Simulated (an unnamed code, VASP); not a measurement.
# Te2Pt in two plane-wave programs

Wanted: the spread between two codes on one cell, functional and k mesh.

Main program and level: unnamed code; plane waves, with VASP 6.6.1 beside it; single point at PBEsol.

**1. Starting point**

The structure is trigonal, space group P-3m1 (No. 164). The conventional cell has a = 4.026 Å, b = 4.026 Å, c = 5.221 Å, α = 90.00°, β = 90.00°, γ = 120.00°. Nearest to Pt lie 6 Te at 2.68 Å. Nearest to Te lie 3 Pt at 2.68 Å. Farther neighbours and most contacts between anions are not listed.

As a file:

```cif
data_structure
_symmetry_space_group_name_H-M 'P-3m1'
_symmetry_Int_Tables_number 164
_cell_length_a 4.0259
_cell_length_b 4.0259
_cell_length_c 5.2209
_cell_angle_alpha 90.000
_cell_angle_beta 90.000
_cell_angle_gamma 120.000
_cell_volume 73.28
loop_
_atom_site_label
_atom_site_type_symbol
_atom_site_symmetry_multiplicity
_atom_site_Wyckoff_symbol
_atom_site_fract_x
_atom_site_fract_y
_atom_site_fract_z
_atom_site_occupancy
Pt1 Pt 1 a 0.00000 0.00000 0.00000 1
Te1 Te 2 d 0.66667 0.33333 0.74600 1
```

**2. VASP: single point, PBEsol**

A single point gives forces, pressure and levels at one fixed geometry, so differences don't come from the geometry; what else differs is listed under the comparison.

Lines of VASP's logs that name or quote its potential files are left out.

INCAR

```
SYSTEM = Te2Pt
PREC = Accurate
ENCUT = 400
EDIFF = 1E-05
NELM = 100
ISMEAR = 0
SIGMA = 0.05
LREAL = .FALSE.
ALGO = Normal
GGA = PS
NBANDS = 17
LORBIT = 11
LWAVE = .FALSE.
LCHARG = .FALSE.
KPAR = 2
```

POSCAR

```
Te2Pt
1.0
    4.0259000000      0.0000000000      0.0000000000
   -2.0129500000      3.4865316731      0.0000000000
    0.0000000000      0.0000000000      5.2209000000
Pt Te
1 2
Direct
    0.0000000000      0.0000000000      0.0000000000
    0.6666666667      0.3333333333      0.7460000000
    0.3333333333      0.6666666667      0.2540000000
```

KPOINTS

```
Automatic mesh
0
Gamma
6 6 4
0 0 0
```

Potentials, in the order of the species: Pt and Te (PBE family, release 64).

Started as:

```sh
$ mpirun -np 2 vasp_std
```

Numbers of over 12 decimals in the logs are rounded to 6 here.

What it wrote:

```text
[banner, memory and clock lines left out]
running    2 mpi-ranks, on    1 nodes
 distrk:  each k-point on    1 cores,    2 groups
 distr:  one band on    1 cores,    1 groups

 POSCAR found type information on POSCAR PtTe
 POSCAR found :  2 types and       3 ions
|                                                                             |
|               ----> ADVICE to this user running VASP <----                  |
|                                                                             |
|     You enforced a specific xc type in the INCAR file but a different       |
|     [... a line on the potential file left out ...]
|     I HOPE YOU KNOW WHAT YOU ARE DOING!                                     |
|                                                                             |

 LDA part: xc-table for (Slater+PW92), standard interpolation
 POSCAR, INCAR and KPOINTS ok, starting setup
 FFT: planning ... GRIDC
 FFT: planning ... GRID_SOFT
 FFT: planning ... GRID
 WAVECAR not read
 entering main loop
       N       E                     dE             d eps       ncg     rms          rms(c)
DAV:   1     0.849844200823E+02    0.84984E+02   -0.80313E+03   824   0.886E+02
DAV:   2    -0.123412384392E+02   -0.97326E+02   -0.95122E+02  1060   0.178E+02
DAV:   3    -0.156877890476E+02   -0.33466E+01   -0.33268E+01   950   0.346E+01
DAV:   4    -0.157335340041E+02   -0.45745E-01   -0.45736E-01  1073   0.440E+00
DAV:   5    -0.157342850663E+02   -0.75106E-03   -0.75104E-03  1014   0.467E-01    0.140E+01
DAV:   6    -0.153906880553E+02    0.34360E+00   -0.25777E+00   865   0.135E+01    0.885E+00
DAV:   7    -0.152757842272E+02    0.11490E+00   -0.59133E-01   855   0.726E+00    0.383E+00
DAV:   8    -0.152436281847E+02    0.32156E-01   -0.72582E-02   877   0.220E+00    0.942E-01
DAV:   9    -0.152418936221E+02    0.17346E-02   -0.85730E-03   932   0.748E-01    0.384E-01
DAV:  10    -0.152418720189E+02    0.21603E-04   -0.94319E-04   941   0.196E-01    0.748E-02
DAV:  11    -0.152418613481E+02    0.10671E-04   -0.10861E-04   913   0.758E-02    0.609E-02
DAV:  12    -0.152418599043E+02    0.14438E-05   -0.64582E-06   440   0.172E-02
   1 F= -.15241860E+02 E0= -.15241422E+02  d E =-.875753E-03
```

From OUTCAR (step 2):

```text
ion  position               nearest neighbor table
   1  0.000  0.000  0.000-   2 2.68   3 2.68   2 2.68   3 2.68   2 2.68   3 2.68
   2  0.667  0.333  0.746-   1 2.68   1 2.68   1 2.68   3 3.46   3 3.46   3 3.46   3 3.53   3 3.53
                             3 3.53
   3  0.333  0.667  0.254-   1 2.68   1 2.68   1 2.68   2 3.46   2 3.46   2 3.46   2 3.53   2 3.53
                             2 3.53

  LATTYP: Found a hexagonal cell.
 ALAT       =     4.0259000000
 C/A-ratio  =     1.2968280385

 Subroutine GETGRP returns: Found 12 space group operations
 (whereof 12 operations were pure point group operations)

The static configuration has the point symmetry D_3d.

 Found     24 irreducible k-points:

   k-points           NKPTS =     24   k-points in BZ     NKDIM =     24   number of bands    NBANDS=     17

   dimension x,y,z NGX =    28 NGY =   28 NGZ =   36
   dimension x,y,z NGXF=    56 NGYF=   56 NGZF=   72

   ENCUT  =  400.0 eV  29.40 Ry    5.42 a.u.   6.57  6.57  8.51*2*pi/ulx,y,z

   NELECT =      22.0000    total number of electrons

 k-points in reciprocal lattice and weights: Automatic mesh
   0.00000000  0.00000000  0.00000000       0.007
   0.16666667  0.00000000  0.00000000       0.042
   0.33333333  0.00000000  0.00000000       0.042
   0.50000000  0.00000000  0.00000000       0.021
   0.16666667  0.16666667  0.00000000       0.042
   0.33333333  0.16666667  0.00000000       0.083
   0.33333333  0.33333333  0.00000000       0.014
   0.00000000  0.00000000  0.25000000       0.014
   0.16666667  0.00000000  0.25000000       0.042
[...]
0.33333333  0.16666667  0.50000000       0.083
   0.33333333  0.33333333  0.50000000       0.014

 average (electrostatic) potential at core
       1 -66.0651       2 -86.4050       3 -86.4050

 E-fermi :   8.5974

 k-point     1 :       0.0000    0.0000    0.0000
  band No.  band energies     occupation
    ...
      6       4.7143      2.00000
      7       4.7143      2.00000
      8       5.9015      2.00000
      9       8.0752      2.00000
     10       8.0752      2.00000
     11       9.7004      0.00000
     12       9.7004      0.00000
     13      10.0325      0.00000
     14      11.2384      0.00000
     15      12.8151      0.00000
    ...

 k-point     2 :       0.1667    0.0000    0.0000
  band No.  band energies     occupation
    ...
      7       4.5872      2.00000
      8       5.4997      2.00000
      9       6.7579      2.00000
     10       7.3439      2.00000
     11       8.4025      2.00000
     12      10.2165      0.00000
     13      10.2498      0.00000
     14      12.4514      0.00000
     15      13.4536      0.00000
     16      15.0218      0.00000
    ...

 k-point     3 :       0.3333    0.0000    0.0000
  band No.  band energies     occupation
    ...
      7       4.5155      2.00000
      8       5.0401      2.00000
      9       5.9645      2.00000
     10       6.1321      2.00000
     11       6.7542      2.00000
     12       9.4370      0.00000
     13      10.8971      0.00000
     14      12.2002      0.00000
     15      14.2390      0.00000
     16      14.6761      0.00000
    ...

  Total        0.7653165      0.7653165      0.5375454      0.0000000     -0.0000000     -0.0000000
  in kB       16.7320714     16.7320714     11.7523237      0.0000000     -0.0000000     -0.0000000
  external PRESSURE =      15.0721555 kB  Pullay stress =       0.0000000 kB

  energy-cutoff  :      400.00
  volume of cell :       73.28
      direct lattice vectors                 reciprocal lattice vectors
     4.025900000  0.000000000  0.000000000     0.248391664  0.143408994  0.000000000
    -2.012950000  3.486531673  0.000000000     0.000000000  0.286817988  0.000000000
     0.000000000  0.000000000  5.220900000     0.000000000  0.000000000  0.191537857

 POSITION                                       TOTAL-FORCE (eV/Angst)
 -----------------------------------------------------------------------------------
      0.00000      0.00000      0.00000         0.000000      0.000000      0.000000
      2.01295      1.16218      3.89479         0.000000      0.000000     -0.396498
     -0.00000      2.32435      1.32611        -0.000000      0.000000      0.396498
 -----------------------------------------------------------------------------------
    total drift:                                0.000000     -0.000000     -0.000000

  FREE ENERGIE OF THE ION-ELECTRON SYSTEM (eV)
  ---------------------------------------------------
  free  energy   TOTEN  =       -15.2418599043 eV

  energy  without entropy=      -15.2409841515  energy(sigma->0) =      -15.24142203

 total charge
# of ion       s       p       d       tot
------------------------------------------
    1        0.677   0.667   8.102   9.446
    2        1.396   1.864   0.074   3.334
    3        1.396   1.864   0.074   3.334
--------------------------------------------------
tot          3.469   4.396   8.250  16.115

[... 3 further parts left out ...]
```

The k-mesh is coarse for a metal. The PAW data sets were made with PBE, which is usual practice but a small mismatch for other functionals.

**3. The unnamed code: single point, PBEsol**

The unnamed code runs on its default PAW (the set named soft_2) files.

The same cell, functional, mesh and smearing now go to the unnamed code, which takes its cutoff from its data sets.

input.yaml

```yaml
crystal:
  lattice:
    - [4.0259, 0.0, 0.0]
    - [-2.01295, 3.4865316731, 0.0]
    - [0.0, 0.0, 5.2209]
  atoms:
    - { symbol: Pt, position: [0.0, 0.0, 0.0] }
    - { symbol: Te, position: [0.6666666667, 0.3333333333, 0.746] }
    - { symbol: Te, position: [0.3333333333, 0.6666666667, 0.254] }
hamiltonian:
  xc: pbesol
  pseudopotentials: { kind: paw }
kpoints:
  mp_grid: { grid: [6, 6, 4] }
scf:
  occupations: { method: gaussian, width: 0.05 }
  n_extra_bands: 4
output:
  forces: true
  stress: true
  eigenvalues: true
```

Started as:

```sh
$ dft run input.yaml --threads 2 --pin off --max-ram 4608MiB --backend cpu --events-out ev --progress --plain --runs-dir out
```

What it wrote:

```text
scf.n_extra_bands = 4 over 25 filled bands (N_el = 50.0): the run solves 29 bands
Engine: dft, aarch64-unknown-linux-gnu
Pseudopotentials: kind: paw
Pseudopotential: Pt, paw, valence charge 18, recommended cutoff 420 eV (normal), Pt.paw
Pseudopotential: Te, paw, valence charge 16, recommended cutoff 420 eV (normal), Te.paw
Functional definition: PBEsol
  exchange = pbesol_x
  correlation = pbesol_c
Crystal: 3 atoms, lattice volume = 73.283 Å³
Basis set: ecut = 420 eV, 1421 PW (Γ), exchange–correlation on 54×54×72 points (8 copies of the dense FFT grid, shifted against one another)
Bands: 29, of which v1, the nominal top of the filled ones, is band 25 counted from 1 (24 counted from 0)
Symmetry: 12 space group operations
Space group: P-3m1 (ITA 164), of the structure as read, at distance tolerance 4.2e-5 Å
k-points: 24 of 144
Non-local potential: Pt, projectors of the file, l = 0: 3, l = 1: 2, l = 2: 2, l = 3: 1
Non-local potential: Te, projectors of the file, l = 0: 2, l = 1: 2, l = 2: 2, l = 3: 2
PAW form: soft (Blöchl's): semilocal exchange-correlation on the pseudo side does not see the compensation charge
PAW frozen core: Pt, regenerated for the run's functional, and the local potential with it (the file was generated under x = pbe(κ = 0.804, μ = 0.219515), c = pbe(β = 0.066725))
PAW frozen core: Te, regenerated for the run's functional, and the local potential with it (the file was generated under x = pbe(κ = 0.804, μ = 0.219515), c = pbe(β = 0.066725))
PAW one-centre angular grid: Pt, 590 points (default); XC on 64 Gauss nodes
PAW one-centre angular grid: Te, 590 points (default); XC on 64 Gauss nodes
Initial density: superposition of atomic densities (neutral atoms: chi_scale 0, normalization atom), corrected by the library's trained network
Initial wavefunctions: pseudopotential atomic-orbital guess
Functional: x = pbesol(κ = 0.804, μ = 0.123457), c = pbesol(β = 0.046)
SCF iter   1: F=—  HF=-26188.064101 eV  |F-HF|=—  |Δ(HF+E_count)|=         —  Δρ=4.67e-3  dr2=1.66e-2  ethr=1.77e-3  ⟨swp⟩=6.4  Hψ=3004  notcnv=0
preconditioner: auto → LDOS  [insulator: Δε(μ)=0.111 eV  Ē_g=8.311 eV  σ=0.050 eV  W_gap=0.82  n_scr=22 (ndim 8)  ℏωp=20.3 eV  f_vac=0.014  D(μ)=0.68/eV (n_scr^D=2)  ε∞_Penn≈7.0  β→1.0]
SCF iter   2: F=—  HF=-26188.066758 eV  |F-HF|=—  |Δ(HF+E_count)|=   2.66e-3  Δρ=5.19e-3  dr2=2.57e-2  ethr=3.32e-5  ⟨swp⟩=2.0  Hψ=1558  notcnv=0  defer=2
SCF iter   3: F=—  HF=-26188.060141 eV  |F-HF|=—  |Δ(HF+E_count)|=   6.62e-3  Δρ=5.83e-4  dr2=3.01e-4  ethr=3.32e-5  ⟨swp⟩=2.0  Hψ=1355  notcnv=0  defer=2
SCF iter   4: F=—  HF=-26188.060075 eV  |F-HF|=—  |Δ(HF+E_count)|=   6.54e-5  Δρ=1.22e-4  dr2=2.26e-5  ethr=6.03e-7  ⟨swp⟩=3.0  Hψ=1324  notcnv=0  defer=2
SCF iter   5: F=—  HF=-26188.060059 eV  |F-HF|=—  |Δ(HF+E_count)|=   1.63e-5  Δρ=3.66e-5  dr2=1.49e-6  ethr=4.51e-8  ⟨swp⟩=2.0  Hψ=1198  notcnv=0  defer=2
SCF iter   6: F=-26188.060059 eV  HF=-26188.060059 eV  |F-HF|=1.38e-8  |Δ(HF+E_count)|=   3.60e-7  Δρ=6.15e-6  dr2=2.03e-8  ethr=2.00e-10  ⟨swp⟩=4.8  Hψ=3300  notcnv=0
SCF 1 converged in 6 iterations: F = -26188.060059 eV  dr2 = 2.03e-8
  greatest PAW one-centre occupation: 1.000 electrons in one spin orbital (limit 2), on the Pt atom at site 0 (counted from 0), in its partial waves of l = 0
SCF converged after 6 iterations
Free energy (F): -26188.060059 eV
Harris-Foulkes:  -26188.060059 eV  (|F-HF|=1.38e-8)
Internal energy: -26188.059218 eV  (E = F + TS)
E sigma→0 (E₀):  -26188.059638 eV
Entropy (-TS):   -0.000841 eV (-0.280 meV/atom)
Fermi energy:    13.690940 eV
--- Per-component energies (eV) ---
  E_band       = -704.493104
  E_kinetic    = 1003.139145
  E_local      = -4537.229035  (includes V_loc(G=0)·N_el)
  E_nonlocal   = -413.378618
  E_hartree    = 2404.630266
  E_xc         = -509.059585
  E_vxc        = -513.406970  (∫ρ·V_xc dr)
  E_paw        = -18486.533692  (= ΣΔE_a)
  E_vpaw       = -1052.879692  (= ΣTr[D̂ρ^β])
  E_aug_tail   = -0.000153  (compensation charges beyond the density's cutoff)
  E_ewald      = -5650.664158
  E_core_change = 1.036612  (= ΣΔE_core)
  E_smearing   = -0.000841  (= −TS)
  E_closure    = -0.000000  (closes the sum)
  Σ components = -26188.060059   (vs F -26188.060059, Δ=0.00e0)
--- Forces (eV/Å), atoms counted from 1 ---
  atom   1  Pt    -0.00000000     0.00000000     0.00000000
  atom   2  Te    -0.00000000     0.00000000    -0.38482450
  atom   3  Te     0.00000000    -0.00000000     0.38482450
  max |Σ_I F_I| component: 5.55e-17 eV/Å
--- Stress (GPa, compression-positive) ---
        1.704403      -0.000000      -0.000000
       -0.000000       1.704403       0.000000
       -0.000000      -0.000000       1.182239
  P = ⅓ Tr σ = 1.5303 GPa (15.303 kbar)
--- Band table (eV; the first three rows and the last of 24) ---
  k-point 0: bands = [... 21 lower, 10.9834, 13.1640, 13.1640, 14.7904, 14.7904, 15.1241, 16.3326, 17.9195]
  k-point 1: bands = [... 21 lower, 11.0684, 12.8112, 12.8112, 13.7775, 15.3548, 15.3548, 16.8309, 18.8004]
  k-point 2: bands = [... 21 lower, 11.3756, 12.2926, 12.5418, 12.5418, 15.9428, 15.9428, 17.7347, 18.7154]
  k-point 23: bands = [... 21 lower, 9.5758, 10.0829, 10.9448, 10.9448, 16.1275, 16.1275, 19.4911, 20.3773]
```

Elapsed: 1.7 s, on 2 threads of Arm Neoverse V1, shared host; peak memory 0.36 GiB; 3.1 s of CPU time.

The run ends at a pressure of 1.53 GPa, with forces up to 0.38 eV/Å.

**4. Differences**

Known differences besides the PAW data sets themselves: the data sets hold 50 valence electrons in the unnamed code (default PAW (the set named soft_2) files) and 22 in VASP; the cutoff is 420 eV in the unnamed code and 400 eV in VASP; the unnamed code makes its cores anew for this functional, VASP keeps those of its PBE data sets; VASP leaves aspherical gradient terms in its spheres out (LASPH is not set), the unnamed code keeps them. Total energies have different zeros and are not compared.

Both answers:

```csv
quantity,unnamed code,VASP,difference
pressure (GPa),1.53,1.51,+0.02
```

Forces (eV/Å; atoms numbered as in POSCAR):

```csv
atom,"unnamed code x, y, z","VASP x, y, z"
Pt1,"0.000, 0.000, 0.000","0.000, 0.000, 0.000"
Te2,"0.000, 0.000, -0.385","0.000, 0.000, -0.396"
Te3,"0.000, 0.000, 0.385","0.000, 0.000, 0.396"
```

The forces differ by 5.5 meV/Å r.m.s., which is 2.9 % of the r.m.s. force of 0.19 eV/Å (both taken over all components). The unnamed code's pressure holds a Pulay correction of 0.04 GPa; VASP's holds none.

**5. Outcome**

```json
{
  "r.m.s. force difference (single point, PBEsol)": "5.5 meV/Å"
}
```

**Reading.** The r.m.s. force difference is 5.5 meV/Å (single point, PBEsol), within the 12 meV/Å picked in this series as the mark of a large difference. How closely two codes agree says nothing of how well the functional describes the real material.

[Lines on the potential files, build, host, timing and source positions are cut from VASP's logs without a mark.]

[Logs are printed without paths, hosts, clocks, repeated set-up lines and the standing remarks that a program may print on its own settings, such as how far it seeks lower states.]

[Hosts, paths, dates, database ids (printed as entryN), source tags and the programs' standing remarks are cut or masked in the printed files.]
